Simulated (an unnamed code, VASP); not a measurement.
**AlP in two plane-wave programs**

Wanted: the spread between two codes on one cell, functional and k mesh. The cell is taken from a series of runs on this material, whose earlier steps may have relaxed, scaled, displaced or heated it; both programs get it as it stands.

Calculated with the unnamed code; plane waves, with VASP 6.6.1 beside it; LDA.

### Step 1. Starting point

Symmetry: I-4m2, No. 119, tetragonal system. The conventional cell has a = 3.883 Å, b = 3.883 Å, c = 5.271 Å, α = 90.00°, β = 90.00°, γ = 90.00°. Nearest to Al lie 4 P at 2.35 Å. Nearest to P lie 4 Al at 2.35 Å. Farther neighbours are not listed.

As a file:

```xyz
2
Lattice="0.0000 2.7457 2.6354 2.7457 0.0000 2.6354 2.7457 2.7457 0.0000" Properties=species:S:1:pos:R:3 pbc="T T T"
Al    0.0000    0.0000    0.0000
P     4.1186    4.1186    3.9532
```

### Step 2. VASP: zone-centre phonons, LDA

Second derivatives magnify differences that forces hide, and they need a tight electronic threshold.

Lines of VASP's logs that name or quote its potential files are left out.

INCAR reads:

```
SYSTEM = AlP
PREC = Accurate
ENCUT = 500
EDIFF = 1E-08
NELM = 120
ISMEAR = 0
SIGMA = 0.01
LREAL = .FALSE.
ALGO = Normal
GGA = CA
NBANDS = 10
LORBIT = 11
LWAVE = .FALSE.
LCHARG = .FALSE.
ISIF = 2
IBRION = 8
LEPSILON = .TRUE.
LASPH = .TRUE.
GGA_COMPAT = .FALSE.
EFERMI = MIDGAP
KPAR = 2
```

POSCAR reads:

```
AlP
1.0
    0.0000000000      2.7457386405      2.6354405446
    2.7457386405      0.0000000000      2.6354405446
    2.7457386405      2.7457386405      0.0000000000
Al P
1 1
Direct
    0.0000000000      0.0000000000      0.0000000000
    0.7500000000      0.7500000000      0.7500000000
```

KPOINTS reads:

```
Automatic mesh
0
Gamma
12 12 12
0 0 0
```

PAW data sets: Al and P (LDA family, release 64).

Run with:

```sh
> mpirun -np 2 vasp_std
```

Numbers of over 12 decimals in the logs are rounded to 6 here.

Log:

```text
[banner, memory and clock lines left out]
running    2 mpi-ranks, on    1 nodes
 distrk:  each k-point on    1 cores,    2 groups
 distr:  one band on    1 cores,    1 groups

 POSCAR found type information on POSCAR AlP
 POSCAR found :  2 types and       2 ions
 LDA part: xc-table for (Slater(with rela. corr.)+CA(PZ))
 , standard interpolation
 POSCAR, INCAR and KPOINTS ok, starting setup
 FFT: planning ... GRIDC
 FFT: planning ... GRID_SOFT
 FFT: planning ... GRID
 WAVECAR not read
 entering main loop
       N       E                     dE             d eps       ncg     rms          rms(c)
DAV:   1     0.101193704155E+02    0.10119E+02   -0.30883E+03  3292   0.589E+02
DAV:   2    -0.110364140034E+02   -0.21156E+02   -0.20223E+02  4298   0.916E+01
DAV:   3    -0.118401101992E+02   -0.80370E+00   -0.80239E+00  4190   0.179E+01
DAV:   4    -0.118456982881E+02   -0.55881E-02   -0.55875E-02  3972   0.176E+00
DAV:   5    -0.118457634977E+02   -0.65210E-04   -0.65209E-04  3980   0.180E-01    0.474E+00
DAV:   6    -0.114761071754E+02    0.36966E+00   -0.72948E-01  3648   0.338E+00    0.296E+00
DAV:   7    -0.114091588546E+02    0.66948E-01   -0.23632E-01  4036   0.206E+00    0.147E+00
DAV:   8    -0.114041374567E+02    0.50214E-02   -0.17999E-02  3536   0.666E-01    0.184E-01
DAV:   9    -0.114039729604E+02    0.16450E-03   -0.11913E-03  3622   0.187E-01    0.555E-02
DAV:  10    -0.114039850189E+02   -0.12058E-04   -0.41656E-05  3856   0.366E-02    0.179E-02
DAV:  11    -0.114039871535E+02   -0.21346E-05   -0.48499E-06  3814   0.127E-02    0.138E-02
DAV:  12    -0.114039868973E+02    0.25623E-06   -0.16032E-06  3614   0.548E-03    0.223E-03
DAV:  13    -0.114039868897E+02    0.76417E-08   -0.56797E-08  3726   0.140E-03
   1 F= -.11403987E+02 E0= -.11403987E+02  d E =0.000000E+00
 Linear response reoptimize wavefunctions to high precision
DAV:   1    -0.114039868886E+02    0.10540E-08   -0.36755E-09  3666   0.325E-04
DAV:   2    -0.114039868886E+02    0.38654E-11   -0.37071E-11  1876   0.458E-05
 Linear response G [H, r] |phi>, progress :
  Direction:   1
       N       E                     dE             d eps       ncg     rms
RMM:   1    -0.402376784431E+02   -0.40238E+02   -0.27133E+00  8468   0.432E+01
RMM:   2    -0.305389888147E+02    0.96987E+01   -0.41728E+00  5414   0.119E+01
RMM:   3    -0.305031426134E+02    0.35846E-01   -0.12823E-01  5456   0.205E+00
RMM:   4    -0.305011001949E+02    0.20424E-02   -0.35766E-03  5705   0.321E-01
RMM:   5    -0.305009953476E+02    0.10485E-03   -0.33869E-04  5681   0.557E-02
RMM:   6    -0.305009739294E+02    0.21418E-04   -0.42121E-05  5858   0.110E-02
RMM:   7    -0.305009707312E+02    0.31982E-05   -0.56253E-06  5857   0.214E-03
RMM:   8    -0.305009702206E+02    0.51055E-06    0.33349E-06  6001   0.489E-04
RMM:   9    -0.305009701456E+02    0.74981E-07    0.72599E-07  4850   0.134E-04
RMM:  10    -0.305009701412E+02    0.44603E-08   -0.83226E-07  3797   0.690E-05
RMM:  11    -0.305009701478E+02   -0.66723E-08   -0.38853E-06  3008   0.585E-05
RMM:  12    -0.305009701497E+02   -0.18305E-08   -0.13680E-06  2509   0.579E-05
RMM:  13    -0.305009701505E+02   -0.84485E-09   -0.32189E-06  2099   0.577E-05
RMM:  14    -0.305009701518E+02   -0.13155E-08   -0.98208E-07  1832   0.576E-05
 Linear response G [H, r] |phi>, progress :
  Direction:   2
       N       E                     dE             d eps       ncg     rms
RMM:   1    -0.338763964405E+02   -0.33876E+02    0.33220E+01  8321   0.415E+01
RMM:   2    -0.267957100887E+02    0.70807E+01   -0.34823E+00  5392   0.110E+01
RMM:   3    -0.267681517708E+02    0.27558E-01   -0.11193E-01  5425   0.189E+00
RMM:   4    -0.267663116150E+02    0.18402E-02   -0.33172E-03  5693   0.302E-01
RMM:   5    -0.267662142268E+02    0.97388E-04   -0.31469E-04  5696   0.534E-02
RMM:   6    -0.267661945606E+02    0.19666E-04   -0.39007E-05  5874   0.107E-02
RMM:   7    -0.267661916207E+02    0.29400E-05   -0.53534E-06  5873   0.211E-03
RMM:   8    -0.267661911385E+02    0.48215E-06    0.59487E-07  5973   0.488E-04
RMM:   9    -0.267661911792E+02   -0.40667E-07   -0.12423E-06  4866   0.137E-04
RMM:  10    -0.267661911566E+02    0.22564E-07    0.87290E-07  3896   0.713E-05
RMM:  11    -0.267661911583E+02   -0.16689E-08    0.15369E-06  3076   0.604E-05
RMM:  12    -0.267661911574E+02    0.83257E-09    0.15964E-06  2502   0.600E-05
RMM:  13    -0.267661911580E+02   -0.52946E-09    0.29687E-07  2009   0.599E-05
RMM:  14    -0.267661911578E+02    0.19457E-09    0.13139E-06  1738   0.599E-05
 Linear response G [H, r] |phi>, progress :
  Direction:   3
       N       E                     dE             d eps       ncg     rms
RMM:   1    -0.367281747387E+02   -0.36728E+02    0.21462E+01  8271   0.427E+01
RMM:   2    -0.286580570476E+02    0.80701E+01   -0.36624E+00  5353   0.115E+01
RMM:   3    -0.286409076013E+02    0.17149E-01   -0.10361E-01  5400   0.196E+00
RMM:   4    -0.286403390466E+02    0.56855E-03   -0.19346E-03  5641   0.311E-01
[...]
RMM:   2    -0.878190939109E+00   -0.30256E-01   -0.12862E-02  5332   0.661E-01
RMM:   3    -0.878342305629E+00   -0.15137E-03   -0.21232E-04  5322   0.758E-02
RMM:   4    -0.878343852393E+00   -0.15468E-05   -0.33087E-06  5518   0.108E-02
RMM:   5    -0.878343881413E+00   -0.29020E-07   -0.64525E-08  5487   0.147E-03
[...]
Linear response to external field, progress :
  Direction:   3
       N       E                     dE             d eps       ncg     rms          rms(c)
RMM:   1    -0.847935210264E+00   -0.84794E+00   -0.34711E+00 12838   0.327E+00
RMM:   2    -0.878190877058E+00   -0.30256E-01   -0.12861E-02  9177   0.661E-01    0.142E+00
RMM:   3    -0.821710565630E+00    0.56480E-01   -0.39900E-02  9098   0.874E-01    0.732E-01
RMM:   4    -0.836795384197E+00   -0.15085E-01   -0.24515E-02  9212   0.716E-01    0.199E-01
RMM:   5    -0.850525796780E+00   -0.13730E-01   -0.95265E-04  9155   0.188E-01    0.489E-02
RMM:   6    -0.850743622563E+00   -0.21783E-03   -0.25864E-05  9543   0.315E-02    0.274E-02
RMM:   7    -0.851167363254E+00   -0.42374E-03   -0.23929E-06  9517   0.906E-03    0.156E-03
RMM:   8    -0.851197349116E+00   -0.29986E-04   -0.16056E-07  9881   0.203E-03    0.405E-04
RMM:   9    -0.851201707000E+00   -0.43579E-05   -0.50391E-08  9750   0.585E-04    0.290E-04
RMM:  10    -0.851202333265E+00   -0.62626E-06   -0.12635E-07  8968   0.106E-04    0.995E-05
RMM:  11    -0.851202135397E+00    0.19787E-06    0.26744E-09  6567   0.449E-05    0.614E-06
 change of polarisation eV/A/(eV/A) component  3 :     0.554     0.156     1.590
 dielectric tensor                  component  3 :     2.521     0.710     8.239
 Linear response DOF=           4
 Linear response progress:
  Degree of freedom:   1/  4
       N       E                     dE             d eps       ncg     rms          rms(c)
RMM:   1    -0.730357954393E-02   -0.73036E-02   -0.11110E-03 23239   0.581E-01
RMM:   2    -0.601974776307E-02    0.12838E-02   -0.47157E-04 14820   0.137E-01    0.704E-02
RMM:   3    -0.595726403576E-02    0.62484E-04   -0.29816E-05 15694   0.306E-02    0.411E-02
RMM:   4    -0.596055260245E-02   -0.32886E-05   -0.25013E-05 15313   0.276E-02    0.685E-03
RMM:   5    -0.595210211742E-02    0.84505E-05   -0.11205E-06 15986   0.658E-03    0.953E-04
RMM:   6    -0.595052839080E-02    0.15737E-05   -0.18390E-08 16231   0.109E-03    0.409E-04
RMM:   7    -0.594894516700E-02    0.15832E-05    0.33096E-09 16170   0.402E-04    0.780E-05
RMM:   8    -0.594895328400E-02   -0.81170E-08    0.17158E-09 16549   0.738E-05    0.301E-05
 first order change of Fermi-energy   0.17514E-04
 force on displaced ion       1 direction 1 : -10.600   0.000   0.000
 Born effective charge ion    1 direction 1 :   2.261   0.000   0.000
 Linear response progress:
  Degree of freedom:   2/  4
       N       E                     dE             d eps       ncg     rms          rms(c)
RMM:   1    -0.693398857432E-02   -0.69340E-02   -0.13651E-03 13165   0.559E-01
RMM:   2    -0.583097932292E-02    0.11030E-02   -0.44238E-04  8687   0.134E-01    0.668E-02
RMM:   3    -0.576277630421E-02    0.68203E-04   -0.21302E-05  9182   0.283E-02    0.396E-02
RMM:   4    -0.575129767624E-02    0.11479E-04   -0.20009E-05  8904   0.264E-02    0.527E-03
RMM:   5    -0.574075366452E-02    0.10544E-04   -0.92203E-07  9370   0.585E-03    0.890E-04
RMM:   6    -0.573857495339E-02    0.21787E-05   -0.25969E-08  9476   0.102E-03    0.385E-04
RMM:   7    -0.573720750503E-02    0.13674E-05   -0.41055E-09  9478   0.353E-04    0.741E-05
RMM:   8    -0.573719384702E-02    0.13658E-07   -0.17410E-10  9622   0.717E-05    0.282E-05
RMM:   9    -0.573719148357E-02    0.23635E-08   -0.42222E-10  9701   0.229E-05    0.272E-06
 first order change of Fermi-energy   0.11748E-03
 force on displaced ion       1 direction 3 :   0.000   0.000 -10.254
 Born effective charge ion    1 direction 3 :   0.000   0.000   2.113
 Linear response progress:
  Degree of freedom:   3/  4
       N       E                     dE             d eps       ncg     rms          rms(c)
RMM:   1    -0.504359023084E-01   -0.50436E-01    0.39418E-02 22456   0.148E+00
RMM:   2    -0.491709408806E-01    0.12650E-02   -0.10777E-03 14732   0.219E-01    0.118E-01
RMM:   3    -0.494356696041E-01   -0.26473E-03   -0.16035E-04 15350   0.609E-02    0.621E-02
RMM:   4    -0.499026301761E-01   -0.46696E-03   -0.10515E-04 15317   0.459E-02    0.145E-02
RMM:   5    -0.498980647547E-01    0.45654E-05   -0.60807E-06 15921   0.140E-02    0.616E-03
RMM:   6    -0.498988847892E-01   -0.82003E-06   -0.59119E-08 16417   0.190E-03    0.535E-03
RMM:   7    -0.499025929167E-01   -0.37081E-05   -0.64718E-08 16108   0.109E-03    0.786E-04
RMM:   8    -0.499019205657E-01    0.67235E-06   -0.47911E-09 16597   0.199E-04    0.148E-04
RMM:   9    -0.499016326749E-01    0.28789E-06   -0.17505E-09 16396   0.679E-05    0.142E-05
RMM:  10    -0.499016783417E-01   -0.45667E-07   -0.71334E-09 17288   0.123E-05    0.751E-06
RMM:  11    -0.499016911448E-01   -0.12803E-07   -0.97515E-09 16154   0.455E-06    0.213E-06
RMM:  12    -0.499016865837E-01    0.45611E-08   -0.29484E-10 11970   0.221E-06    0.745E-07
 first order change of Fermi-energy   0.42277E-04
 force on displaced ion       2 direction 1 : -10.598   0.000  -0.000
 Born effective charge ion    2 direction 1 :  -2.263   0.000   0.000
 Linear response progress:
  Degree of freedom:   4/  4
       N       E                     dE             d eps       ncg     rms          rms(c)
RMM:   1    -0.498202550172E-01   -0.49820E-01    0.38164E-02 13054   0.147E+00
RMM:   2    -0.488053331509E-01    0.10149E-02   -0.10027E-03  8678   0.212E-01    0.112E-01
RMM:   3    -0.490611187310E-01   -0.25579E-03   -0.13173E-04  8936   0.565E-02    0.597E-02
RMM:   4    -0.495062769749E-01   -0.44516E-03   -0.88892E-05  9005   0.430E-02    0.139E-02
RMM:   5    -0.495003994101E-01    0.58776E-05   -0.53694E-06  9307   0.131E-02    0.581E-03
RMM:   6    -0.495009427915E-01   -0.54338E-06   -0.51672E-08  9584   0.176E-03    0.505E-03
RMM:   7    -0.495041143197E-01   -0.31715E-05   -0.48266E-08  9366   0.101E-03    0.838E-04
RMM:   8    -0.495032517644E-01    0.86256E-06   -0.14265E-09  9657   0.195E-04    0.137E-04
RMM:   9    -0.495029727677E-01    0.27900E-06   -0.85135E-10  9517   0.665E-05    0.201E-05
RMM:  10    -0.495029491244E-01    0.23643E-07   -0.83886E-09 10036   0.172E-05    0.111E-05
RMM:  11    -0.495029773408E-01   -0.28216E-07   -0.32105E-08  9743   0.699E-06    0.195E-06
RMM:  12    -0.495029730490E-01    0.42917E-08    0.12702E-08  7306   0.315E-06    0.489E-07
 first order change of Fermi-energy   0.57383E-03
 force on displaced ion       2 direction 3 :   0.000   0.000 -10.250
 Born effective charge ion    2 direction 3 :   0.000   0.000  -2.116
 Born effective charges drift removed
 Linear response finished
```

OUTCAR, selected parts (step 2):

```text
ion  position               nearest neighbor table
   1  0.000  0.000  0.000-   2 2.35   2 2.35   2 2.35   2 2.35
   2  0.750  0.750  0.750-   1 2.35   1 2.35   1 2.35   1 2.35

  LATTYP: Found a body centered tetragonal cell.
 ALAT       =     3.8830608241
 C/A-ratio  =     1.3574036895

 Subroutine GETGRP returns: Found  8 space group operations
 (whereof  8 operations were pure point group operations)

The static configuration has the point symmetry D_2d.

 Found    163 irreducible k-points:

   k-points           NKPTS =    163   k-points in BZ     NKDIM =    163   number of bands    NBANDS=     10

   dimension x,y,z NGX =    28 NGY =   28 NGZ =   28
   dimension x,y,z NGXF=    56 NGYF=   56 NGZF=   56

   ENCUT  =  500.0 eV  36.75 Ry    6.06 a.u.   6.94  6.94  7.08*2*pi/ulx,y,z

   NELECT =       8.0000    total number of electrons

 k-points in reciprocal lattice and weights: Automatic mesh
   0.00000000  0.00000000  0.00000000       0.001
   0.08333333  0.00000000  0.00000000       0.005
   0.16666667  0.00000000  0.00000000       0.005
   0.25000000  0.00000000  0.00000000       0.005
   0.33333333  0.00000000  0.00000000       0.005
   0.41666667  0.00000000  0.00000000       0.005
   0.50000000  0.00000000  0.00000000       0.002
   0.08333333  0.08333333  0.00000000       0.001
   0.16666667  0.08333333  0.00000000       0.005
[...]
-0.33333333  0.16666667  0.50000000       0.002
  -0.25000000  0.25000000  0.50000000       0.001

 average (electrostatic) potential at core
       1 -73.0191       2 -83.5261

  Total        0.0142392      0.0142392      0.5970319      0.0000000      0.0000000      0.0000000
  in kB        0.5741104      0.5741104     24.0716876      0.0000000      0.0000000      0.0000000
  external PRESSURE =       8.4066361 kB  Pullay stress =       0.0000000 kB

  energy-cutoff  :      500.00
  volume of cell :       39.74
      direct lattice vectors                 reciprocal lattice vectors
     0.000000000  2.745738640  2.635440545    -0.182100362  0.182100362  0.189721601
     2.745738640  0.000000000  2.635440545     0.182100362 -0.182100362  0.189721601
     2.745738640  2.745738640  0.000000000     0.182100362  0.182100362 -0.189721601

 POSITION                                       TOTAL-FORCE (eV/Angst)
 -----------------------------------------------------------------------------------
      0.00000      0.00000      0.00000         0.000000      0.000000     -0.000000
      4.11861      4.11861      3.95316        -0.000000     -0.000000      0.000000
 -----------------------------------------------------------------------------------
    total drift:                               -0.000000     -0.000000      0.000000

 MACROSCOPIC STATIC DIELECTRIC TENSOR (including local field effects in DFT)
 ------------------------------------------------------
           8.442967     0.000000     0.000000
           0.000000     8.442967    -0.000000
           0.000000    -0.000000     8.239215
 ------------------------------------------------------

 PIEZOELECTRIC TENSOR (including local field effects)  for field in x, y, z        (C/m^2)
          XX          YY          ZZ          XY          YZ          ZX
  --------------------------------------------------------------------------------
  x     0.00000     0.00000     0.00000     0.00000     0.66986     0.00000
  y     0.00000     0.00000     0.00000     0.00000     0.00000     0.66986
  z     0.00000     0.00000     0.00000     0.69060     0.00000     0.00000

 BORN EFFECTIVE CHARGES (including local field effects) (in |e|, cummulative output)
 ---------------------------------------------------------------------------------
 ion    1
    1     2.26263     0.00000     0.00000
    2     0.00000     2.26263     0.00000
    3     0.00000     0.00000     2.11468
 ion    2
    1    -2.26263     0.00000     0.00000
    2     0.00000    -2.26263     0.00000
    3     0.00000     0.00000    -2.11468

 Eigenvectors and eigenvalues of the dynamical matrix
 ----------------------------------------------------

   1 f  =   13.403045 THz    84.213815 2PiTHz  447.077458 cm-1    55.430515 meV
             X         Y         Z           dx          dy          dz
      0.000000  0.000000  0.000000     0.731091   -0.000000    0.000000
      4.118608  4.118608  3.953161    -0.682280    0.000000    0.000000

   2 f  =   13.403045 THz    84.213815 2PiTHz  447.077458 cm-1    55.430515 meV
             X         Y         Z           dx          dy          dz
      0.000000  0.000000  0.000000     0.000000    0.731091    0.000000
      4.118608  4.118608  3.953161     0.000000   -0.682280   -0.000000

   3 f  =   13.181689 THz    82.822994 2PiTHz  439.693813 cm-1    54.515060 meV
             X         Y         Z           dx          dy          dz
      0.000000  0.000000  0.000000    -0.000000    0.000000   -0.731126
      4.118608  4.118608  3.953161     0.000000   -0.000000    0.682243

   4 f/i=    0.000600 THz     0.003771 2PiTHz    0.020018 cm-1     0.002482 meV
             X         Y         Z           dx          dy          dz
      0.000000  0.000000  0.000000    -0.636512   -0.245679    0.000000
      4.118608  4.118608  3.953161    -0.682049   -0.263255    0.000000

   5 f/i=    0.000600 THz     0.003771 2PiTHz    0.020018 cm-1     0.002482 meV
             X         Y         Z           dx          dy          dz
      0.000000  0.000000  0.000000    -0.245679    0.636512   -0.000000
      4.118608  4.118608  3.953161    -0.263255    0.682049   -0.000000

   6 f/i=    0.001263 THz     0.007938 2PiTHz    0.042143 cm-1     0.005225 meV
             X         Y         Z           dx          dy          dz
      0.000000  0.000000  0.000000    -0.000000    0.000000    0.682243
      4.118608  4.118608  3.953161    -0.000000    0.000000    0.731126

 MACROSCOPIC STATIC DIELECTRIC TENSOR IONIC CONTRIBUTION
 ------------------------------------------------------
           2.199499     0.000000     0.000000
           0.000000     2.199499     0.000000
           0.000000     0.000000     1.986349
 ------------------------------------------------------

 ELASTIC MODULI CONTR FROM IONIC RELAXATION (kBar)
 Direction    XX          YY          ZZ          XY          YZ          ZX
 --------------------------------------------------------------------------------
 XX           0.0000      0.0000      0.0000      0.0000      0.0000      0.0000
 YY           0.0000      0.0000      0.0000      0.0000      0.0000      0.0000
 ZZ           0.0000      0.0000      0.0000      0.0000      0.0000      0.0000
 XY           0.0000      0.0000      0.0000   -316.4970      0.0000      0.0000
 YZ           0.0000      0.0000      0.0000      0.0000   -296.3151      0.0000
 ZX           0.0000      0.0000      0.0000      0.0000      0.0000   -281.6035
 --------------------------------------------------------------------------------

 PIEZOELECTRIC TENSOR IONIC CONTR  for field in x, y, z        (C/m^2)
          XX          YY          ZZ          XY          YZ          ZX
  --------------------------------------------------------------------------------
  x     0.00000     0.00000     0.00000     0.00000    -0.75965     0.00000
  y     0.00000     0.00000     0.00000     0.00000     0.00000    -0.74055
  z     0.00000     0.00000     0.00000    -0.74608     0.00000     0.00000
```

(Part 1 of 2 ends here.)

[Lines on the potential files, build, host, timing and source positions are cut from VASP's logs without a mark.]

[Logs are printed without paths, hosts, clocks, repeated set-up lines and the standing remarks that a program may print on its own settings, such as how far it seeks lower states.]

[Hosts, paths, dates, database ids (printed as entryN), source tags and the programs' standing remarks are cut or masked in the printed files.]

[VASP runs that did not converge can be left out without a line of their own.]
